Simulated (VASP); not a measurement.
# ZrPbO3 (P4/mmm) in VASP: notebook

The runs below take ZrPbO3 through single point, with r2SCAN.

Program: VASP 6.6.1. These are calculated values, not measurements. Logs are shortened: lines on timing, memory, paths and dates and some standing lists are left out, and cuts for length are marked.

### 1 The cell of the first run

Symmetry: P4/mmm, No. 123, tetragonal system. The conventional cell has a = 4.209 Å, b = 4.209 Å, c = 3.872 Å, α = 90.00°, β = 90.00°, γ = 90.00°. Within 2.6 Å of Zr (site symmetry 4/mmm) lie 6 O at 1.94 to 2.10 Å. Within 3.8 Å of Pb (site symmetry 4/mmm) lie 12 O at 2.86 to 2.98 Å and 8 Zr at 3.55 Å. O (site symmetry mmm) has 2 Zr at 2.10 Å within 2.8 Å. O (site symmetry 4/mmm) has 2 Zr at 1.94 Å within 2.6 Å.

### 2 Single point, r2SCAN (strain +0.000 along x and y, -0.080 along z)

POSCAR

```
ZrPbO3
1.0
    4.2089330000      0.0000000000      0.0000000000
    0.0000000000      4.2089330000      0.0000000000
    0.0000000000      0.0000000000      3.8722183600
Zr Pb O
1 1 3
Direct
    0.0000000000      0.0000000000      0.0000000000
    0.5000000000      0.5000000000      0.5000000000
    0.5000000000      0.0000000000      0.0000000000
    0.0000000000      0.0000000000      0.5000000000
    0.0000000000      0.5000000000      0.0000000000
```

INCAR.step1

```
SYSTEM = ZrPbO3
PREC     = Accurate       ! precision mode
ENCUT    = 520            ! plane-wave cutoff, eV
ISMEAR   = 0              ! smearing method
SIGMA    = 0.05           ! smearing width, eV
LREAL    = .FALSE.        ! projectors in reciprocal space
LASPH    = .TRUE.         ! aspherical terms in the spheres
NELM     = 80             ! most SCF steps
NBANDS   = 30             ! bands
GGA      = PE             ! functional
ALGO     = Normal         ! electronic algorithm
EDIFF    = 1E-4           ! SCF threshold, eV
LWAVE    = .TRUE.         ! write WAVECAR
LCHARG   = .FALSE.        ! write CHGCAR
```

INCAR.step2

```
SYSTEM = ZrPbO3
PREC     = Accurate       ! precision mode
ENCUT    = 520            ! plane-wave cutoff, eV
EDIFF    = 1E-6           ! SCF threshold, eV
ISMEAR   = 0              ! smearing method
SIGMA    = 0.05           ! smearing width, eV
LREAL    = .FALSE.        ! projectors in reciprocal space
LASPH    = .TRUE.         ! aspherical terms in the spheres
NELM     = 80             ! most SCF steps
ALGO     = Normal         ! electronic algorithm
ISIF     = 2              ! what is computed and relaxed
LWAVE    = .FALSE.        ! write WAVECAR
LCHARG   = .TRUE.         ! write CHGCAR
METAGGA  = R2SCAN         ! meta-GGA
LMIXTAU  = .TRUE.       
LELF     = .TRUE.         ! ELF
LVHAR    = .TRUE.       
NBANDS   = 30             ! bands
ISTART   = 1
```

KPOINTS

```
regular mesh
0
G
  6 6 6
  0 0 0
```

Potentials or basis: VASP PAW PBE potentials, release 64 (Zr_sv, Pb_d, O).

On the command line:

```console
$ cat potpaw_PBE.64/Zr_sv/POTCAR potpaw_PBE.64/Pb_d/POTCAR potpaw_PBE.64/O/POTCAR > POTCAR
$ cp INCAR.step1 INCAR
$ mpirun -np 1 vasp_std > vasp.out
$ cp INCAR.step2 INCAR
$ mpirun -np 1 vasp_std > vasp.out
```

OUTCAR:

```text
SYSTEM = ZrPbO3
   PREC = Accurate
   ENCUT = 520
   EDIFF = 1E-6
   ISMEAR = 0
   LREAL = .FALSE.
   LASPH = .TRUE.
   NELM = 80
   ISIF = 2
   METAGGA = R2SCAN
   ISTART = 1

 ion  position               nearest neighbor table
   1  0.000  0.000  0.000-   4 1.94   4 1.94   5 2.10   3 2.10   5 2.10   3 2.10   2 3.55   2 3.55
                             2 3.55   2 3.55   2 3.55   2 3.55   2 3.55   2 3.55
   2  0.500  0.500  0.500-   3 2.86   5 2.86   3 2.86   5 2.86   3 2.86   3 2.86   5 2.86   5 2.86
                             4 2.98   4 2.98   4 2.98   4 2.98   1 3.55   1 3.55   1 3.55   1 3.55
   3  0.500  0.000  0.000-   1 2.10   1 2.10   2 2.86   2 2.86   2 2.86   2 2.86
   4  0.000  0.000  0.500-   1 1.94   1 1.94   2 2.98   2 2.98   2 2.98   2 2.98
   5  0.000  0.500  0.000-   1 2.10   1 2.10   2 2.86   2 2.86   2 2.86   2 2.86

  LATTYP: Found a simple tetragonal cell.
 ALAT       =     4.2089330000
 C/A-ratio  =     0.9200000000

  Lattice vectors:

 A1 = (   4.2089330000,   0.0000000000,   0.0000000000)
 A2 = (   0.0000000000,   4.2089330000,   0.0000000000)
 A3 = (   0.0000000000,   0.0000000000,   3.8722183600)

Analysis of symmetry for initial positions (statically):
=====================================================================
 Subroutine PRICEL returns:
 Original cell was already a primitive cell.

 Routine SETGRP: Setting up the symmetry group for a
 simple tetragonal supercell.

 Subroutine GETGRP returns: Found 16 space group operations
 (whereof 16 operations were pure point group operations)
 out of a pool of 16 trial point group operations.

The static configuration has the point symmetry D_4h.

Analysis of symmetry for dynamics (positions and initial velocities):
=====================================================================
 Subroutine PRICEL returns:
 Original cell was already a primitive cell.

 Routine SETGRP: Setting up the symmetry group for a
 simple tetragonal supercell.

 Subroutine GETGRP returns: Found 16 space group operations
 (whereof 16 operations were pure point group operations)
 out of a pool of 16 trial point group operations.

The dynamic configuration has the point symmetry D_4h.

 Subroutine INISYM returns: Found 16 space group operations
 (whereof 16 operations are pure point group operations),
 and found     1 'primitive' translations

[... 94 lines left out ...]
   ISPIN  =      1    spin polarized calculation?
   LNONCOLLINEAR =      F non collinear calculations
   LSORBIT =      F    spin-orbit coupling
   LASPH  =      T    aspherical Exc in radial PAW
   ENCUT  =  520.0 eV  38.22 Ry    6.18 a.u.   7.83  7.83  7.20*2*pi/ulx,y,z
   NELM   =     80;   NELMIN=  2; NELMDL=  0     # of ELM steps
   EDIFF  = 0.1E-05   stopping-criterion for ELM
   LREAL  =      F    real-space projection
   EDIFFG = 0.1E-04   stopping-criterion for IOM
   NSW    =      0    number of steps for IOM
   IBRION =     -1    ionic relax: 0-MD 1-quasi-New 2-CG
   NFREE  =      0    steps in history (QN), initial steepest desc. (CG)
   ISIF   =      2    stress and relaxation
   ISYM   =      2    0-nonsym 1-usesym 2-fastsym
   POTIM  = 0.5000    time-step for ionic-motion
   TEBEG  =    0.0;   TEEND  =   0.0 temperature during run
   PSTRESS=    0.0 pullay stress
   NELECT =      44.0000    total number of electrons
   NUPDOWN=      -1.0000    fix difference up-down
   EMIN   =  10.00;   EMAX   =-10.00  energy-range for DOS
   EFERMI =   0.00;   METHOD = LEGACY
   ISMEAR =     0;   SIGMA  =   0.05  broadening in eV -4-tet -1-fermi 0-gaus
   EFERMI_NEDOS =   21; number of points for ismear=-14 and -15
   IALGO  =     38    algorithm
   IMIX   =      4    mixing-type and parameters
     AMIX     =   0.40;   BMIX     =  1.00
     AMIX_MAG =   1.60;   BMIX_MAG =  1.00
  volume/ion in A,a.u.               =      13.72        92.58
  Fermi-wavevector in a.u.,A,eV,Ry     =   1.411858  2.668025 27.121088  1.993344
  Thomas-Fermi vector in A             =   2.533666
   LORBIT       =      0    0 simple, 1 ext, 2 COOP (PROOUT), +10 PAW based schemes
   METAGGA = R2SCAN    functional components
   LHFCALC =     F    Hartree Fock is set to
   AEXX    =    0.0000 exact exchange contribution
   IVDW    =     0    specifies the selected vdW correction
   LEPSILON=     F    determine dielectric tensor
   LRPA    =     F    only Hartree local field effects (RPA)
 non-spin polarized calculation
 Gauss-broadening in eV      SIGMA  =   0.05
  energy-cutoff  :      520.00
  volume of cell :       68.60
 maximum number of plane-waves:      1872
 NGX is ok and might be reduce to    32
   NGX = 15   NGY = 15   NGZ = 15

 number of electron      43.9999998 magnetization

 Free energy of the ion-electron system (eV)
  ---------------------------------------------------
  ext. energy  EPLUGINS =         0.00000000
  ---------------------------------------------------
  free energy    TOTEN  =      -109.94452337 eV

  energy without entropy =     -109.94452337  energy(sigma->0) =     -109.94452337

 E-fermi :   6.1670     XC(G=0): -11.8469

 val. band max:        5.8970479143   @ k =   0.0000   0.0000   0.5000
 cond. band min:       8.2022033651   @ k =   0.0000   0.0000   0.5000
 fundamental gap:      2.3051554508
 Fermi energy:         6.1670099127

 k-point     1 :       0.0000    0.0000    0.0000
  band No.  band energies     occupation
      1     -42.5083      2.00000
      2     -20.2186      2.00000
      3     -19.9872      2.00000
      4     -19.9872      2.00000
      5     -12.4291      2.00000
      6     -11.9141      2.00000
[... 781 lines left out ...]
     29      14.8384      0.00000
     30      18.8117      0.00000

 [... further k-points ...]
[... 5 lines left out ...]
  --------------------------------------------------------------------------------------
  -------------------------------------------------------------------------------------
  Total        1.0043783      1.0043783     12.9225466      0.0000000      0.0000000      0.0000000
  in kB       23.4587049     23.4587049    301.8247331      0.0000000      0.0000000      0.0000000
  external PRESSURE =     116.2473810 kB  Pullay stress =       0.0000000 kB

 VOLUME and BASIS-vectors are now :
 -----------------------------------------------------------------------------
  energy-cutoff  :      520.00
  volume of cell :       68.60
      direct lattice vectors                 reciprocal lattice vectors
     4.208933000  0.000000000  0.000000000     0.237589907  0.000000000  0.000000000
     0.000000000  4.208933000  0.000000000     0.000000000  0.237589907  0.000000000
     0.000000000  0.000000000  3.872218360     0.000000000  0.000000000  0.258249899

 POSITION                                       TOTAL-FORCE (eV/Angst)
 -----------------------------------------------------------------------------------
      0.00000      0.00000      0.00000         0.000000      0.000000      0.000000
      2.10447      2.10447      1.93611         0.000000      0.000000      0.000000
      2.10447      0.00000      0.00000         0.000000      0.000000      0.000000
      0.00000      0.00000      1.93611         0.000000      0.000000      0.000000
      0.00000      2.10447      0.00000         0.000000      0.000000      0.000000
 -----------------------------------------------------------------------------------
    total drift:                                0.000000      0.000000     -0.000000

  FREE ENERGIE OF THE ION-ELECTRON SYSTEM (eV)
  ---------------------------------------------------
  free  energy   TOTEN  =      -109.9445233735 eV

  energy  without entropy=     -109.9445233735  energy(sigma->0) =     -109.94452337
```

OSZICAR.step1:

```text
N       E                     dE             d eps       ncg     rms          rms(c)
DAV:   1     0.533540164231E+03    0.53354E+03   -0.23077E+04  2400   0.171E+03
DAV:   2     0.135969018139E+02   -0.51994E+03   -0.48668E+03  2650   0.476E+02
DAV:   3    -0.439863503590E+02   -0.57583E+02   -0.56188E+02  2966   0.165E+02
DAV:   4    -0.470359309281E+02   -0.30496E+01   -0.30423E+01  3882   0.346E+01
DAV:   5    -0.471303519791E+02   -0.94421E-01   -0.94386E-01  3284   0.491E+00    0.341E+01
DAV:   6    -0.388799104923E+02    0.82504E+01   -0.38180E+01  3280   0.416E+01    0.130E+01
DAV:   7    -0.387641468524E+02    0.11576E+00   -0.29504E+00  3102   0.104E+01    0.105E+01
DAV:   8    -0.387223249327E+02    0.41822E-01   -0.44998E-01  3414   0.646E+00    0.244E+00
DAV:   9    -0.387086959096E+02    0.13629E-01   -0.74193E-02  3384   0.188E+00    0.550E-01
DAV:  10    -0.387093612657E+02   -0.66536E-03   -0.96760E-03  3194   0.942E-01    0.552E-01
DAV:  11    -0.387095361070E+02   -0.17484E-03   -0.15579E-03  3374   0.347E-01    0.607E-02
DAV:  12    -0.387095386571E+02   -0.25502E-05   -0.96519E-05  1904   0.110E-01
   1 F= -.38709539E+02 E0= -.38709539E+02  d E =-.347516E-28
```

Run time: 3 min. Hardware: 1 thread of Intel Xeon 6975P-C, shared host; peak memory 0.23 GiB.

Results:

- Free energy: -109.9445 eV
- Pressure: 11.6 GPa
- Band gap on the k mesh: 2.31 eV, direct

Levels at points of the mesh, in eV from the valence-band top:
| k point | band 20 | band 21 | band 22 | band 23 | band 24 | band 25 |
| --- | --- | --- | --- | --- | --- | --- |
| (0.00, 0.00, 0.00) | -0.78 | -0.78 | -0.29 | 3.96 | 4.19 | 4.19 |
| (0.50, 0.00, 0.00) | -0.84 | -0.34 | -0.27 | 2.86 | 4.22 | 5.30 |
| (0.50, 0.50, 0.00) | -1.20 | -0.48 | -0.44 | 4.54 | 4.54 | 5.32 |
| (0.00, 0.00, 0.50) | -0.83 | -0.83 | 0.00 | 2.31 | 4.06 | 5.45 |
| (0.50, 0.00, 0.50) | -2.22 | -1.18 | -0.23 | 4.50 | 4.65 | 5.22 |
| (0.50, 0.50, 0.50) | -0.48 | -0.39 | -0.39 | 5.98 | 6.27 | 6.27 |

Caveat: the cell differs from its parent crystal (strain +0.000 along x and y, -0.080 along z); the PAW data sets were made with another functional, which shifts forces and pressure a little; spin-orbit coupling is left out, which moves the levels of the heavy elements. A k mesh can miss the band edges.

### 3 Single point, r2SCAN (strain +0.080 along x and y, -0.080 along z)

POSCAR, as its differences from that of step 2:

```diff
@@ -2,4 +2,4 @@
 1.0
-    4.2089330000      0.0000000000      0.0000000000
-    0.0000000000      4.2089330000      0.0000000000
+    4.5456476400      0.0000000000      0.0000000000
+    0.0000000000      4.5456476400      0.0000000000
     0.0000000000      0.0000000000      3.8722183600
```

INCAR.step1

```
SYSTEM = ZrPbO3
  PREC = Accurate
  ENCUT = 520
  ISMEAR = 0
  SIGMA = 0.05
  LREAL = .FALSE.
  LASPH = .TRUE.
  NELM = 100
  NBANDS = 30
  GGA = PE
  ALGO = Normal
  EDIFF = 1E-4
  LWAVE = .TRUE.
  LCHARG = .FALSE.
```

INCAR.step2

```
SYSTEM = ZrPbO3
  PREC = Accurate
  ENCUT = 520
  EDIFF = 1E-7
  ISMEAR = 0
  SIGMA = 0.05
  LREAL = .FALSE.
  LASPH = .TRUE.
  NELM = 100
  ALGO = Normal
  ISIF = 2
  LWAVE = .FALSE.
  LCHARG = .FALSE.
  METAGGA = R2SCAN
  LMIXTAU = .TRUE.
  NBANDS = 30
  ISTART = 1
```

KPOINTS

```
Automatic mesh
0
G
  6 6 6
  0 0 0
```

Potentials or basis: VASP PAW PBE potentials, release 64 (Zr_sv, Pb_d, O).

On the command line:

```console
$ cat potpaw_PBE.64/Zr_sv/POTCAR potpaw_PBE.64/Pb_d/POTCAR potpaw_PBE.64/O/POTCAR > POTCAR
$ cp INCAR.step1 INCAR
$ mpirun -np 1 vasp_std > vasp.out
$ cp INCAR.step2 INCAR
$ mpirun -np 1 vasp_std > vasp.out
```

Wall time 4.7 min (1 thread of Intel Xeon 6975P-C, shared host); peak memory 0.26 GiB.

Results (log left out):

```
Free energy            : -109.1962 eV
Pressure               : -8.4 GPa
Band gap on the k mesh : 1.73 eV, indirect (least direct gap 1.78 eV)
```

Stress tensor (GPa, compression positive):
```
-19.85   0.00   0.00
  0.00 -19.85   0.00
  0.00   0.00  14.36
```

Levels at points of the mesh, in eV from the valence-band top:
| k point | band 20 | band 21 | band 22 | band 23 | band 24 | band 25 |
| --- | --- | --- | --- | --- | --- | --- |
| (0.00, 0.00, 0.00) | -0.65 | -0.58 | -0.25 | 3.62 | 4.02 | 4.02 |
| (0.50, 0.00, 0.00) | -0.72 | -0.28 | -0.25 | 2.68 | 4.04 | 4.57 |
| (0.50, 0.50, 0.00) | -0.84 | -0.48 | -0.22 | 3.78 | 3.78 | 5.26 |
| (0.00, 0.00, 0.50) | -0.63 | -0.63 | -0.04 | 1.73 | 3.79 | 4.68 |
| (0.50, 0.00, 0.50) | -1.59 | -1.16 | 0.00 | 3.84 | 4.06 | 4.91 |
| (0.50, 0.50, 0.50) | -0.34 | -0.34 | -0.23 | 4.96 | 5.63 | 5.63 |

Caveat: the cell differs from its parent crystal (strain +0.080 along x and y, -0.080 along z); the PAW data sets were made with another functional, which shifts forces and pressure a little; spin-orbit coupling is left out, which moves the levels of the heavy elements.

### 4 Single point, r2SCAN (strain +0.000 along x and y, +0.080 along z)

POSCAR, as its differences from that of step 3:

```diff
@@ -2,5 +2,5 @@
 1.0
-    4.5456476400      0.0000000000      0.0000000000
-    0.0000000000      4.5456476400      0.0000000000
-    0.0000000000      0.0000000000      3.8722183600
+    4.2089330000      0.0000000000      0.0000000000
+    0.0000000000      4.2089330000      0.0000000000
+    0.0000000000      0.0000000000      4.5456476400
 Zr Pb O
```

INCAR.step1

```
PREC = Accurate ; ENCUT = 520
ISMEAR = 0 ; SIGMA = 0.05
LREAL = False ; LASPH = True
NELM = 100 ; NBANDS = 30
GGA = PE ; ALGO = Normal
EDIFF = 1E-4 ; LWAVE = True
LCHARG = False
```

INCAR.step2

```
PREC = Accurate ; ENCUT = 520
EDIFF = 1E-6 ; ISMEAR = 0
SIGMA = 0.05 ; LREAL = False
LASPH = True ; NELM = 100
ALGO = Normal ; ISIF = 2
LWAVE = False ; LCHARG = False
METAGGA = R2SCAN ; LMIXTAU = True
NBANDS = 30 ; ISTART = 1
```

KPOINTS

```
Automatic mesh
0
Gamma
  6 6 6
```

On the command line:

```console
$ cat potpaw_PBE.64/Zr_sv/POTCAR potpaw_PBE.64/Pb_d/POTCAR potpaw_PBE.64/O/POTCAR > POTCAR
$ cp INCAR.step1 INCAR
$ mpirun -np 1 vasp_std > vasp.out
$ cp INCAR.step2 INCAR
$ mpirun -np 1 vasp_std > vasp.out
```

Run time: 4 min. Hardware: 1 thread of Intel Xeon 6975P-C, shared host; peak memory 0.26 GiB.

Results (log left out):

```yaml
Free_energy: -109.8181 eV
Pressure: -13.7 GPa
Band_gap_on_the_k_mesh: 2.24 eV, indirect (least direct gap 2.49 eV)
```

Stress tensor (GPa, compression positive):
```
-10.76   0.00   0.00
  0.00 -10.76   0.00
  0.00   0.00 -19.64
```

Levels at points of the mesh, in eV from the valence-band top:
```csv
k point,band 18,band 19,band 20,band 21,band 22,band 23,band 24,band 25,band 26,band 27
"(0.00, 0.00, 0.00)",-0.94,-0.94,-0.72,-0.64,-0.64,3.70,3.70,3.87,5.66,6.17
"(0.50, 0.00, 0.00)",-1.47,-1.22,-0.73,-0.63,-0.26,2.24,3.77,4.67,5.02,6.24
"(0.50, 0.50, 0.00)",-2.24,-2.15,-2.15,-1.28,0.00,3.91,4.46,4.46,5.81,5.81
"(0.00, 0.00, 0.50)",-1.64,-1.22,-0.62,-0.62,-0.62,2.62,3.89,4.70,4.70,6.14
"(0.50, 0.00, 0.50)",-1.99,-1.70,-1.54,-1.07,-0.14,3.89,4.20,4.46,5.07,5.87
"(0.50, 0.50, 0.50)",-3.80,-3.19,-0.26,-0.26,-0.01,5.29,5.33,5.33,6.54,6.54
```

Caveat: the cell differs from its parent crystal (strain +0.000 along x and y, +0.080 along z); the PAW data sets were made with another functional, which shifts forces and pressure a little; spin-orbit coupling is left out, which moves the levels of the heavy elements. A k mesh can miss the band edges.

### 5 Single point, r2SCAN (strain +0.080 along x and y, -0.040 along z)

POSCAR, as its differences from that of step 4:

```diff
@@ -2,5 +2,5 @@
 1.0
-    4.2089330000      0.0000000000      0.0000000000
-    0.0000000000      4.2089330000      0.0000000000
-    0.0000000000      0.0000000000      4.5456476400
+    4.5456476400      0.0000000000      0.0000000000
+    0.0000000000      4.5456476400      0.0000000000
+    0.0000000000      0.0000000000      4.0405756800
 Zr Pb O
```

INCAR.step1

```
PREC = Accurate
ENCUT = 520
ISMEAR = 0
SIGMA = 0.05
LREAL = False
LASPH = True
NELM = 100
NBANDS = 30
GGA = PE
ALGO = Normal
EDIFF = 1E-4
LWAVE = True
LCHARG = False
```

INCAR.step2

```
PREC = Accurate
ENCUT = 520
EDIFF = 1E-7
ISMEAR = 0
SIGMA = 0.05
LREAL = False
LASPH = True
NELM = 100
ALGO = Normal
ISIF = 2
LWAVE = False
LCHARG = False
METAGGA = R2SCAN
LMIXTAU = True
NBANDS = 30
ISTART = 1
```

KPOINTS is that of step 4.

On the command line:

```console
$ cat potpaw_PBE.64/Zr_sv/POTCAR potpaw_PBE.64/Pb_d/POTCAR potpaw_PBE.64/O/POTCAR > POTCAR
$ cp INCAR.step1 INCAR
$ mpirun -np 1 vasp_std > vasp.out
$ cp INCAR.step2 INCAR
$ mpirun -np 1 vasp_std > vasp.out
```

Wall time 4.7 min (1 thread of Intel Xeon 6975P-C, shared host); peak memory 0.26 GiB.

Results (log left out):

- Free energy: -109.3048 eV
- Pressure: -15.5 GPa
- Band gap on the k mesh: 1.85 eV, indirect (least direct gap 2.02 eV)

Stress tensor (GPa, compression positive):
```
-21.56   0.00   0.00
  0.00 -21.56   0.00
  0.00   0.00  -3.44
```

Levels at points of the mesh, in eV from the valence-band top:
```
           k point  band 20  band 21  band 22  band 23  band 24  band 25
(0.00, 0.00, 0.00)    -0.65    -0.63    -0.51     3.52     3.80     3.80
(0.50, 0.00, 0.00)    -0.69    -0.45    -0.38     2.50     3.82     4.45
(0.50, 0.50, 0.00)    -1.14    -0.88    -0.16     3.73     3.73     4.83
(0.00, 0.00, 0.50)    -0.62    -0.62    -0.17     1.85     3.64     4.56
(0.50, 0.00, 0.50)    -1.57    -1.20     0.00     3.83     3.94     4.55
(0.50, 0.50, 0.50)    -0.19    -0.19    -0.17     4.90     5.28     5.28
```

Caveat: the cell differs from its parent crystal (strain +0.080 along x and y, -0.040 along z); the PAW data sets were made with another functional, which shifts forces and pressure a little; spin-orbit coupling is left out, which moves the levels of the heavy elements. A k mesh can miss the band edges.

### 6 Overview

| cell | gap on the mesh (eV) | pressure (GPa) |
| --- | --- | --- |
| a = 4.209, b = 4.209, c = 3.872 Å, 5 atoms | 2.31 | 11.6 |
| a = 4.546, b = 4.546, c = 3.872 Å, 5 atoms | 1.73 | -8.4 |
| a = 4.209, b = 4.209, c = 4.546 Å, 5 atoms | 2.24 | -13.7 |
| a = 4.546, b = 4.546, c = 4.041 Å, 5 atoms | 1.85 | -15.5 |

Alike in all rows: task single point; level r2SCAN; potentials or basis VASP PAW PBE potentials, release 64 (Zr_sv, Pb_d, O); no spin polarisation; k mesh 6 × 6 × 6; cutoff (eV) 520; smearing gaussian 0.05 eV.

Caveats: the PAW data sets were made with another functional, which shifts forces and pressure a little; spin-orbit coupling is left out, which moves the levels of the heavy elements.

Total energies depend on the potentials used, so only differences within one code and one set of settings carry meaning.
